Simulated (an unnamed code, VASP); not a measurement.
## Cross-check of SiGe between VASP and the unnamed code

Aim: how closely do two programs agree when they are given the same cell, functional and k mesh? The cell is taken from a series of runs on this material, whose earlier steps may have relaxed, scaled, displaced or heated it; both programs get it as it stands.

Main program and level: unnamed code; plane waves, with VASP 6.6.1 beside it; PBEsol.

**1. Set-up**

It takes space group P6_3mc (No. 186, hexagonal). The conventional cell has a = 3.900 Å, b = 3.900 Å, c = 6.444 Å, α = 90.00°, β = 90.00°, γ = 120.00°. Nearest to Si lie 4 Ge at 2.39 to 2.41 Å. Nearest to Ge lie 4 Si at 2.39 to 2.41 Å. Farther neighbours are not listed.

**2. VASP: zone-centre phonons, PBEsol**

Second derivatives magnify differences that forces hide, and they need a tight electronic threshold.

Lines of VASP's logs that name or quote its potential files are left out.

INCAR

```
SYSTEM = SiGe
PREC = Accurate
ENCUT = 500
EDIFF = 1E-08
NELM = 120
ISMEAR = -1
SIGMA = 0.45
LREAL = .FALSE.
ALGO = Normal
GGA = PS
NBANDS = 24
LORBIT = 11
LWAVE = .FALSE.
LCHARG = .FALSE.
ISIF = 2
IBRION = 8
LEPSILON = .TRUE.
LASPH = .TRUE.
GGA_COMPAT = .FALSE.
KPAR = 2
```

POSCAR

```
SiGe
1.0
    3.9003356307      0.0000002883      0.0000000000
   -1.9501680651      3.3777895953      0.0000000000
    0.0000000000      0.0000000000      6.4443342403
Si Ge
2 2
Direct
    0.6666666667      0.3333333333      0.8745218492
    0.3333333333      0.6666666667      0.3745218492
    0.6666666667      0.3333333333      0.5004771508
    0.3333333333      0.6666666667      0.0004771508
```

KPOINTS

```
Automatic mesh
0
Gamma
12 12 6
0 0 0
```

The projector-augmented-wave data sets are Si and Ge_d (PBE family, release 64).

Run with:

```bash
$ mpirun -np 2 vasp_std
```

Numbers of over 12 decimals in the logs are rounded to 6 here.

The log of the run:

```text
[banner, memory and clock lines left out]
running    2 mpi-ranks, on    1 nodes
 distrk:  each k-point on    1 cores,    2 groups
 distr:  one band on    1 cores,    1 groups

 POSCAR found type information on POSCAR SiGe
 POSCAR found :  2 types and       4 ions
|                                                                             |
|               ----> ADVICE to this user running VASP <----                  |
|                                                                             |
|     You enforced a specific xc type in the INCAR file but a different       |
|     [... a line on the potential file left out ...]
|     I HOPE YOU KNOW WHAT YOU ARE DOING!                                     |
|                                                                             |

 LDA part: xc-table for (Slater+PW92), standard interpolation
 POSCAR, INCAR and KPOINTS ok, starting setup
 FFT: planning ... GRIDC
 FFT: planning ... GRID_SOFT
 FFT: planning ... GRID
 WAVECAR not read
 entering main loop
       N       E                     dE             d eps       ncg     rms          rms(c)
DAV:   1     0.259202739638E+03    0.25920E+03   -0.17670E+04  4248   0.314E+03
DAV:   2     0.185981594401E+02   -0.24060E+03   -0.23380E+03  3752   0.689E+02
DAV:   3    -0.202151861727E+02   -0.38813E+02   -0.38559E+02  4592   0.157E+02
DAV:   4    -0.217330147803E+02   -0.15178E+01   -0.15173E+01  4184   0.352E+01
DAV:   5    -0.217680076889E+02   -0.34993E-01   -0.34989E-01  4728   0.597E+00    0.573E+00
DAV:   6    -0.215337839160E+02    0.23422E+00   -0.10661E-01  4232   0.261E+00    0.333E+00
DAV:   7    -0.214222286354E+02    0.11156E+00   -0.17598E-01  4072   0.289E+00    0.212E-01
DAV:   8    -0.214238391151E+02   -0.16105E-02   -0.15015E-02  4624   0.147E+00    0.101E-01
DAV:   9    -0.214239426769E+02   -0.10356E-03   -0.37425E-04  4864   0.190E-01    0.780E-02
DAV:  10    -0.214240079292E+02   -0.65252E-04   -0.96160E-05  4528   0.967E-02    0.228E-02
DAV:  11    -0.214240225311E+02   -0.14602E-04   -0.16555E-05  4456   0.244E-02    0.460E-03
DAV:  12    -0.214240238439E+02   -0.13128E-05   -0.19508E-06  4640   0.143E-02    0.208E-03
DAV:  13    -0.214240239932E+02   -0.14926E-06   -0.23263E-07  4424   0.493E-03    0.832E-04
DAV:  14    -0.214240240003E+02   -0.71232E-08   -0.30585E-08  3808   0.201E-03
   1 F= -.21424024E+02 E0= -.21160669E+02  d E =-.526709E+00
 Linear response reoptimize wavefunctions to high precision
DAV:   1    -0.214240239809E+02    0.19333E-07   -0.55072E-09  3072   0.507E-04
DAV:   2    -0.214240239812E+02   -0.24829E-09   -0.22244E-09  2472   0.190E-04
DAV:   3    -0.214240239814E+02   -0.17189E-09   -0.18794E-09  2320   0.114E-04
 Linear response G [H, r] |phi>, progress :
  Direction:   1
       N       E                     dE             d eps       ncg     rms
RMM:   1    -0.415081819622E+02   -0.41508E+02    0.47296E+03  3654   0.117E+03
RMM:   2    -0.725466466772E+02   -0.31038E+02   -0.51590E+01  7136   0.360E+01
RMM:   3    -0.724824751541E+02    0.64172E-01   -0.21285E+00  7684   0.812E+00
RMM:   4    -0.725055186831E+02   -0.23044E-01   -0.12484E-01  7490   0.195E+00
RMM:   5    -0.725085895770E+02   -0.30709E-02   -0.18718E-02  7908   0.640E-01
RMM:   6    -0.725089415641E+02   -0.35199E-03   -0.34704E-03  8233   0.210E-01
RMM:   7    -0.725090730019E+02   -0.13144E-03   -0.11391E-04  9055   0.830E-02
RMM:   8    -0.725091253309E+02   -0.52329E-04    0.10532E-03  9351   0.415E-02
RMM:   9    -0.725091445830E+02   -0.19252E-04    0.62349E-04  9443   0.280E-02
RMM:  10    -0.725091613776E+02   -0.16795E-04   -0.33914E-04  9262   0.227E-02
RMM:  11    -0.725091687993E+02   -0.74217E-05   -0.23239E-04  9086   0.207E-02
RMM:  12    -0.725091776300E+02   -0.88307E-05   -0.21879E-04  8785   0.200E-02
RMM:  13    -0.725091849715E+02   -0.73415E-05   -0.12459E-04  8505   0.197E-02
RMM:  14    -0.725091913199E+02   -0.63484E-05   -0.33616E-04  8430   0.196E-02
 Linear response G [H, r] |phi>, progress :
  Direction:   2
       N       E                     dE             d eps       ncg     rms
RMM:   1    -0.414396692969E+02   -0.41440E+02    0.47773E+03  3654   0.118E+03
RMM:   2    -0.900655787729E+02   -0.48626E+02   -0.48473E+01  7254   0.352E+01
RMM:   3    -0.901517600837E+02   -0.86181E-01   -0.20912E+00  7620   0.807E+00
RMM:   4    -0.901662805633E+02   -0.14520E-01   -0.13125E-01  7555   0.198E+00
RMM:   5    -0.901709621813E+02   -0.46816E-02   -0.22695E-02  7835   0.636E-01
RMM:   6    -0.901708808502E+02    0.81331E-04   -0.32845E-03  8254   0.212E-01
RMM:   7    -0.901711717643E+02   -0.29091E-03   -0.78944E-04  8932   0.826E-02
RMM:   8    -0.901710594760E+02    0.11229E-03    0.32777E-03  9321   0.414E-02
RMM:   9    -0.901711810410E+02   -0.12156E-03   -0.63720E-04  9479   0.279E-02
RMM:  10    -0.901711930925E+02   -0.12052E-04   -0.55346E-04  9289   0.230E-02
[...]
RMM:   9    -0.848415788735E+01    0.74221E-04   -0.57953E-04 24773   0.489E-03    0.396E-04
RMM:  10    -0.848419085806E+01   -0.32971E-04   -0.31312E-04 25460   0.215E-03    0.763E-05
RMM:  11    -0.848418145980E+01    0.93983E-05   -0.17609E-04 25583   0.520E-04    0.332E-05
RMM:  12    -0.848418770109E+01   -0.62413E-05   -0.13093E-04 20965   0.180E-04    0.100E-05
RMM:  13    -0.848418813943E+01   -0.43834E-06   -0.94235E-05 11926   0.104E-04    0.405E-06
[...]
RMM:  13    -0.548152765010E+01    0.11647E-05   -0.41387E-06  3159   0.664E-05    0.361E-06
 change of polarisation eV/A/(eV/A) component  3 :    -1.215    -0.991    10.586
 dielectric tensor                  component  3 :    -2.589    -2.113    23.563
 Linear response DOF=           4
 Linear response progress:
  Degree of freedom:   1/  4
       N       E                     dE             d eps       ncg     rms          rms(c)
RMM:   1    -0.201550854207E-01   -0.20155E-01    0.81634E-03 43714   0.982E-01
RMM:   2    -0.174197220141E-01    0.27354E-02   -0.32683E-03 33616   0.363E-01    0.793E-02
RMM:   3    -0.174601347165E-01   -0.40413E-04   -0.25408E-04 34614   0.114E-01    0.471E-02
RMM:   4    -0.175688143721E-01   -0.10868E-03   -0.10751E-04 36727   0.541E-02    0.472E-03
RMM:   5    -0.175346815277E-01    0.34133E-04   -0.23159E-06 39404   0.132E-02    0.214E-03
RMM:   6    -0.175335676771E-01    0.11139E-05   -0.21658E-06 39797   0.298E-03    0.103E-03
RMM:   7    -0.175310954734E-01    0.24722E-05    0.71959E-06 38633   0.930E-04    0.778E-05
RMM:   8    -0.175317766467E-01   -0.68117E-06   -0.31904E-06 39878   0.278E-04    0.284E-05
RMM:   9    -0.175316567644E-01    0.11988E-06    0.10159E-07 40491   0.853E-05    0.150E-05
RMM:  10    -0.175316544545E-01    0.23099E-08   -0.11685E-07 41666   0.298E-05    0.189E-06
RMM:  11    -0.175316535766E-01    0.87789E-09    0.12765E-08 40133   0.139E-05    0.136E-06
 first order change of Fermi-energy  -0.44017E-05
 force on displaced ion       1 direction 1 : -10.763  -0.001  -0.000
 Born effective charge ion    1 direction 1 :   0.295   0.001  -0.000
 Linear response progress:
  Degree of freedom:   2/  4
       N       E                     dE             d eps       ncg     rms          rms(c)
RMM:   1    -0.295778593877E-01   -0.29578E-01    0.68226E-03  6846   0.225E+00
RMM:   2    -0.244061630045E-01    0.51717E-02   -0.13311E-02  7751   0.119E+00    0.808E-02
RMM:   3    -0.240059028044E-01    0.40026E-03   -0.10961E-03  7868   0.502E-01    0.478E-02
RMM:   4    -0.240528062803E-01   -0.46903E-04   -0.43719E-04  8030   0.119E-01    0.186E-02
RMM:   5    -0.240604387445E-01   -0.76325E-05   -0.21336E-04  9025   0.472E-02    0.381E-03
RMM:   6    -0.240421587061E-01    0.18280E-04   -0.99693E-06  9153   0.100E-02    0.190E-03
RMM:   7    -0.240396000055E-01    0.25587E-05   -0.50366E-06  9133   0.269E-03    0.292E-04
RMM:   8    -0.240392543930E-01    0.34561E-06    0.30946E-07  9199   0.844E-04    0.898E-05
RMM:   9    -0.240394251183E-01   -0.17073E-06    0.84819E-07  8818   0.356E-04    0.299E-05
RMM:  10    -0.240395047527E-01   -0.79634E-07    0.17751E-07  9219   0.134E-04    0.110E-05
RMM:  11    -0.240395049164E-01   -0.16373E-09   -0.36337E-08  9013   0.434E-05    0.428E-06
 first order change of Fermi-energy  -0.82479E-01
 force on displaced ion       1 direction 3 :   0.000  -0.000 -11.764
 Born effective charge ion    1 direction 3 :  -0.000  -0.000   0.267
 Linear response progress:
  Degree of freedom:   3/  4
       N       E                     dE             d eps       ncg     rms          rms(c)
RMM:   1    -0.186714571641E+00   -0.18671E+00    0.85593E+00 25288   0.523E+01
RMM:   2    -0.194394785398E+00   -0.76802E-02   -0.14544E-02 37737   0.785E-01    0.871E-02
RMM:   3    -0.194476306056E+00   -0.81521E-04   -0.44188E-04 37841   0.179E-01    0.507E-02
RMM:   4    -0.194556565450E+00   -0.80259E-04   -0.50389E-05 39716   0.641E-02    0.493E-03
RMM:   5    -0.194541851098E+00    0.14714E-04   -0.50605E-07 38280   0.158E-02    0.269E-03
RMM:   6    -0.194529024712E+00    0.12826E-04   -0.20452E-06 40748   0.618E-03    0.664E-04
RMM:   7    -0.194528972702E+00    0.52010E-07   -0.11506E-05 40251   0.186E-03    0.156E-04
RMM:   8    -0.194528419021E+00    0.55368E-06   -0.16698E-06 41911   0.691E-04    0.588E-05
RMM:   9    -0.194528475165E+00   -0.56144E-07   -0.88618E-07 42113   0.266E-04    0.163E-05
RMM:  10    -0.194528453828E+00    0.21337E-07   -0.31235E-07 41989   0.118E-04    0.497E-06
RMM:  11    -0.194528503653E+00   -0.49825E-07   -0.35853E-07 42262   0.591E-05    0.153E-06
RMM:  12    -0.194528505798E+00   -0.21449E-08   -0.19416E-07 41770   0.370E-05    0.833E-07
RMM:  13    -0.194528512298E+00   -0.65004E-08   -0.12592E-07 37888   0.278E-05    0.348E-07
RMM:  14    -0.194528511811E+00    0.48744E-09   -0.58091E-08 32376   0.239E-05    0.117E-07
 first order change of Fermi-energy  -0.34638E-05
 force on displaced ion       3 direction 1 : -10.615   0.001   0.000
 Born effective charge ion    3 direction 1 :   0.063  -0.001   0.000
 Linear response progress:
  Degree of freedom:   4/  4
       N       E                     dE             d eps       ncg     rms          rms(c)
RMM:   1    -0.197336514935E+00   -0.19734E+00    0.85822E+00  5800   0.524E+01
RMM:   2    -0.205153533319E+00   -0.78170E-02   -0.18827E-02  8693   0.808E-01    0.919E-02
RMM:   3    -0.204898917053E+00    0.25462E-03   -0.68872E-04  8479   0.185E-01    0.522E-02
RMM:   4    -0.204897918947E+00    0.99811E-06   -0.39555E-04  9086   0.632E-02    0.182E-02
RMM:   5    -0.204866018192E+00    0.31901E-04   -0.67963E-05  9123   0.234E-02    0.306E-03
RMM:   6    -0.204868292130E+00   -0.22739E-05   -0.85788E-05  8496   0.762E-03    0.136E-03
RMM:   7    -0.204865373323E+00    0.29188E-05   -0.46930E-05  9397   0.263E-03    0.270E-04
RMM:   8    -0.204863703858E+00    0.16695E-05   -0.25011E-05  8649   0.920E-04    0.112E-04
RMM:   9    -0.204862468337E+00    0.12355E-05   -0.10352E-05  9634   0.412E-04    0.421E-05
RMM:  10    -0.204862124537E+00    0.34380E-06   -0.61439E-06  8773   0.189E-04    0.123E-05
RMM:  11    -0.204861880466E+00    0.24407E-06   -0.38129E-06  9858   0.956E-05    0.602E-06
RMM:  12    -0.204861681843E+00    0.19862E-06   -0.14262E-06  9238   0.561E-05    0.126E-06
RMM:  13    -0.204861652341E+00    0.29502E-07   -0.85866E-07 10227   0.392E-05    0.125E-06
RMM:  14    -0.204861607924E+00    0.44417E-07   -0.39980E-07  9190   0.306E-05    0.969E-07
RMM:  15    -0.204861595760E+00    0.12164E-07   -0.24480E-07  8805   0.266E-05    0.324E-07
RMM:  16    -0.204861581937E+00    0.13823E-07   -0.13848E-07  7440   0.242E-05    0.411E-07
RMM:  17    -0.204861576862E+00    0.50751E-08   -0.77210E-08  6950   0.228E-05    0.340E-07
 first order change of Fermi-energy   0.82477E-01
 force on displaced ion       3 direction 3 :  -0.000  -0.000 -11.515
 Born effective charge ion    3 direction 3 :  -0.000   0.000   0.045
 Born effective charges drift removed
 Linear response finished
```

[end of part 1 of 3]

[Lines on the potential files, build, host, timing and source positions are cut from VASP's logs without a mark.]

[Logs are printed without paths, hosts, clocks, repeated set-up lines and the standing remarks that a program may print on its own settings, such as how far it seeks lower states.]

[Hosts, paths, dates, database ids (printed as entryN), source tags and the programs' standing remarks are cut or masked in the printed files.]

[VASP runs that did not converge can be left out without a line of their own.]
